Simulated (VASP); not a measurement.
# LiCl (a cell with a defect) in VASP: notebook, part 3 of 3

VASP 6.6.1. Earlier steps stand in the parts before.

## (4) Single point, PBE0, collinear spin

POSCAR reads:

```
LiCl
1.0
   -5.1502570200      5.1502570200      5.1502570200
    5.1502570200     -5.1502570200      5.1502570200
    5.1502570200      5.1502570200     -5.1502570200
Li Cl
16 16
Direct
    0.0049529567     -0.0101233783     -0.0101233783
    0.0002495992      0.2501247986      0.7501247967
    0.0049529567      0.5150763330      0.5150763330
    0.0002495992      0.7501247967      0.2501247986
    0.2499999505      0.0002061062      0.7497939394
    0.2499999505      0.2305585906      0.5194414550
    0.2499999505      0.5194414550      0.2305585906
    0.2499999505      0.7497939394      0.0002061062
    0.4997504959     -0.0001247511      0.4998752470
    0.4950471384      0.2349237126      0.2349237126
    0.4997504959      0.4998752470     -0.0001247511
    0.4950471384      0.7601234239      0.7601234239
    0.7298148394     -0.0199135693      0.2497283136
    0.7298148394      0.2497283136     -0.0199135693
    0.7701852518      0.5002717321      0.7699136149
    0.7701852518      0.7699136149      0.5002717321
   -0.0036147711      0.0014226474      0.4949626766
    0.0667854048      0.2833927500      0.2833927500
   -0.0036147711      0.4949626766      0.0014226474
   -0.0128203311      0.7435898801      0.7435898801
    0.2499999505     -0.0109394540      0.2425106155
    0.2499999505      0.2425106155     -0.0109394540
    0.2499999505      0.5074893330      0.7609394026
    0.2499999505      0.7609394026      0.5074893330
    0.5128202320      0.0064100684      0.0064100684
    0.5036148662      0.2550374661      0.7485774953
    0.4332144962      0.4666072956      0.4666072956
    0.5036148662      0.7485774953      0.2550374661
    0.7500000456     -0.0024307525      0.7524307981
    0.7500000456      0.2524308000      0.4975692456
    0.7500000456      0.4975692456      0.2524308000
    0.7500000456      0.7524307981     -0.0024307525
```

INCAR.step1 reads:

```
PREC = Accurate
ENCUT = 520
EDIFF = 1E-5
ISMEAR = -1
SIGMA = 0.01
LREAL = Auto
LASPH = T
NELM = 150
ALGO = Normal
ISIF = 2
LWAVE = T
ISPIN = 2
MAGMOM = 0 0 0 0 0 0 0 0 0 0 0 0 0 0 0 0 0.02 0.1 0.04 0.08 0.1 0.05 0.04 0.04 0.05 0.04 0.17 0.03 0.08 0.05 0.03 0.08
LORBIT = 11
NUPDOWN = 1.0
GGA = PE
NELECT = 159.0
NBANDS = 106
LUSENCCL = F
```

INCAR.step2 reads:

```
PREC = Accurate
ENCUT = 520
EDIFF = 1E-6
ISMEAR = -1
SIGMA = 0.01
LREAL = Auto
LASPH = T
NELM = 150
ALGO = Normal
ISIF = 2
LWAVE = F
LCHARG = T
ISPIN = 2
MAGMOM = 0 0 0 0 0 0 0 0 0 0 0 0 0 0 0 0 0.02 0.1 0.04 0.08 0.1 0.05 0.04 0.04 0.05 0.04 0.17 0.03 0.08 0.05 0.03 0.08
LORBIT = 11
NUPDOWN = 1.0
GGA = PE
LHFCALC = T
AEXX = 0.25
PRECFOCK = Fast
LELF = T
LVHAR = T
ISTART = 1
NELECT = 159.0
NBANDS = 106
LUSENCCL = F
```

KPOINTS reads:

```
Automatic mesh
0
Gamma
  1 1 1
```

The run is started by

```bash
$ cat potpaw_PBE.64/Li_sv/POTCAR potpaw_PBE.64/Cl/POTCAR > POTCAR
$ cp INCAR.step1 INCAR
$ mpirun -np 1 vasp_gam > vasp.out
$ cp INCAR.step2 INCAR
$ mpirun -np 1 vasp_gam > vasp.out
```

Run time: 5.8 min. Hardware: 1 × NVIDIA H100 80GB with 1 thread of AMD EPYC 7R13 (Zen 3), shared host; peak memory 1.6 GiB.

It converged, with:

```
Free energy                                           : -144.7586 eV
Largest force                                         : 0.021 eV/Å
Net moment                                            : 1.00 μB per cell
Site moments                                          : Li -0.00, +0.00 (each value once); Cl -0.00, +0.38, +0.01, +0.00 (each value once) μB
Valence electrons inside the program's atomic spheres : Li 2.04, 2.05 (each value once); Cl 5.20, 5.06, 5.19, 5.18, 5.17 (each value once)
```

Forces in eV/Å, atoms in the order of the input:
```
Li   0.008  0.000  0.000
Li   0.000 -0.002 -0.002
Li  -0.008  0.000  0.000
Li   0.000 -0.002 -0.002
Li   0.000  0.003 -0.003
Li   0.000  0.002 -0.002
Li   0.000 -0.002  0.002
Li   0.000 -0.003  0.003
Li   0.000  0.000  0.000
Li   0.009 -0.001 -0.001
Li   0.000  0.000  0.000
Li  -0.010 -0.001 -0.001
Li   0.000 -0.006  0.017
Li   0.000  0.017 -0.006
Li   0.000 -0.020  0.008
Li   0.000  0.008 -0.020
Cl   0.000 -0.001  0.003
Cl   0.000 -0.013 -0.013
Cl   0.000  0.003 -0.001
Cl   0.000 -0.004 -0.004
Cl  -0.002  0.003 -0.003
Cl  -0.002 -0.003  0.003
Cl   0.002  0.003 -0.003
Cl   0.002 -0.003  0.003
Cl   0.000  0.004  0.004
Cl   0.000 -0.002  0.002
Cl   0.000  0.014  0.014
Cl   0.000  0.002 -0.002
Cl   0.000  0.000  0.000
Cl   0.000  0.000  0.000
Cl   0.000  0.000  0.000
Cl   0.000  0.000  0.000
```

Caveat: the k points lie up to 0.86 Å⁻¹ apart, too coarse for converged energies, forces and pressures; the cell carries a net charge on a neutralising background, which shifts energy and pressure; the PAW data sets were made with another functional, which shifts forces and pressure a little; the total moment is fixed, so each spin has its own Fermi level and the state may be an excited one.

## (5) Single point, PBE0, collinear spin

POSCAR reads:

```
LiCl
1.0
   -5.1502570200      5.1502570200      5.1502570200
    5.1502570200     -5.1502570200      5.1502570200
    5.1502570200      5.1502570200     -5.1502570200
Li Cl
16 16
Direct
   -0.0123851101      0.0056327286     -0.0112954557
   -0.0020562081      0.2506805961      0.7486213766
   -0.0023872595      0.5004306562      0.4987023929
   -0.0221750098      0.7304959705      0.2485555566
    0.2478626785      0.0009305361      0.7489523309
    0.2282950143      0.2506805961      0.5182701542
    0.2326626604      0.4957283666      0.2337524118
    0.2474658051      0.7304959705     -0.0210852584
    0.5128127567      0.0056327286      0.5139024110
    0.5171804028      0.2506805961      0.2293847657
    0.4976127386      0.5004306562     -0.0012976051
    0.4980096120      0.7708651208      0.7687400812
    0.7478626766      0.0009305361      0.2489523329
    0.7475316251      0.2506804990     -0.0009665537
    0.7578605271      0.4957283666      0.7589502786
    0.7676504269      0.7708651208      0.4990992663
   -0.0008396668     -0.0029350962      0.4937891430
   -0.0132022537      0.2506804990      0.2413370819
    0.0041485308      0.5135021397      0.0052381852
   -0.0046931638      0.7506804971      0.7512581382
    0.2811310182      0.0674671184      0.2822206726
    0.2402474275      0.2506805961     -0.0121125023
    0.2527760255      0.5042961914      0.7474047383
    0.2501684858      0.7506805942      0.4963965857
    0.4926994886     -0.0029349992      0.0002500846
    0.5052279896      0.2506804990      0.7597673252
    0.4643444960      0.4338940739      0.4654341503
    0.4953068342      0.7506804971      0.2512581401
    0.7413268862     -0.0121410446      0.7424166377
    0.7586776708      0.2506805961      0.5063177410
    0.7463150839      0.5042961914      0.2538656799
    0.7501684838      0.7506805942     -0.0036034124
```

INCAR.step1 reads:

```
SYSTEM = LiCl
ALGO = Normal
EDIFF = 1E-5
ENCUT = 520
GGA = PE
ISIF = 2
ISMEAR = -1
ISPIN = 2
LASPH = .True.
LCHARG = .False.
LORBIT = 11
LREAL = Auto
LUSENCCL = .False.
LWAVE = .True.
MAGMOM = 0 0 0 0 0 0 0 0 0 0 0 0 0 0 0 0 0.02 0.1 0.04 0.08 0.1 0.05 0.04 0.04 0.05 0.04 0.17 0.03 0.08 0.05 0.03 0.08
NBANDS = 106
NELECT = 159.0
NELM = 150
NUPDOWN = 1.0
PREC = Accurate
SIGMA = 0.01
```

INCAR.step2 reads:

```
SYSTEM = LiCl
AEXX = 0.25
ALGO = Normal
EDIFF = 1E-6
ENCUT = 520
GGA = PE
ISIF = 2
ISMEAR = -1
ISPIN = 2
ISTART = 1
LASPH = .True.
LCHARG = .False.
LHFCALC = .True.
LORBIT = 11
LREAL = Auto
LUSENCCL = .False.
LWAVE = .False.
MAGMOM = 0 0 0 0 0 0 0 0 0 0 0 0 0 0 0 0 0.02 0.1 0.04 0.08 0.1 0.05 0.04 0.04 0.05 0.04 0.17 0.03 0.08 0.05 0.03 0.08
NBANDS = 106
NELECT = 159.0
NELM = 150
NUPDOWN = 1.0
PREC = Accurate
PRECFOCK = Fast
SIGMA = 0.01
```

KPOINTS reads:

```
k-points
0
Gamma
  1 1 1
  0 0 0
```

The run is started by

```bash
$ cat potpaw_PBE.64/Li_sv/POTCAR potpaw_PBE.64/Cl/POTCAR > POTCAR
$ cp INCAR.step1 INCAR
$ mpirun -np 1 vasp_gam > vasp.out
$ cp INCAR.step2 INCAR
$ mpirun -np 1 vasp_gam > vasp.out
```

It took 2.4 min on 1 × NVIDIA H100 80GB with 1 thread of AMD EPYC 7R13 (Zen 3), shared host; peak memory 1.6 GiB.

It converged, with:

| Property | Result |
| --- | --- |
| Free energy | -144.7586 eV |
| Largest force | 0.020 eV/Å |
| Net moment | 1.00 μB per cell |
| Site moments | Li -0.00, +0.00 (each value once); Cl -0.00, +0.00, +0.01, +0.38 (each value once) μB |
| Valence electrons inside the program's atomic spheres | Li 2.04, 2.05 (each value once); Cl 5.20, 5.18, 5.19, 5.17, 5.06 (each value once) |

Forces in eV/Å, atoms in the order of the input:
```
Li   0.000  0.009  0.001
Li   0.003  0.000 -0.001
Li   0.001  0.000  0.000
Li  -0.007 -0.001  0.018
Li  -0.001  0.000  0.000
Li   0.001  0.000 -0.004
Li  -0.001  0.009 -0.001
Li   0.017 -0.001 -0.006
Li   0.000 -0.008  0.001
Li  -0.003  0.000  0.002
Li   0.001  0.000  0.000
Li  -0.019  0.000  0.006
Li  -0.001  0.000  0.000
Li  -0.002  0.001  0.001
Li   0.000 -0.010  0.000
Li   0.007  0.001 -0.018
Cl  -0.002  0.000  0.003
Cl   0.003 -0.001 -0.003
Cl   0.004  0.000  0.003
Cl   0.000  0.000  0.000
Cl  -0.013  0.000 -0.013
Cl  -0.003 -0.002  0.003
Cl  -0.002 -0.001  0.001
Cl   0.000  0.000  0.000
Cl   0.003  0.000 -0.002
Cl   0.003  0.002 -0.003
Cl   0.013  0.000  0.013
Cl   0.000  0.000  0.000
Cl  -0.004  0.000 -0.004
Cl  -0.003  0.002  0.003
Cl   0.002  0.000 -0.003
Cl   0.000  0.000  0.000
```

Caveat: the k points lie up to 0.86 Å⁻¹ apart, too coarse for converged energies, forces and pressures; the cell carries a net charge on a neutralising background, which shifts energy and pressure; the PAW data sets were made with another functional, which shifts forces and pressure a little; the total moment is fixed, so each spin has its own Fermi level and the state may be an excited one.
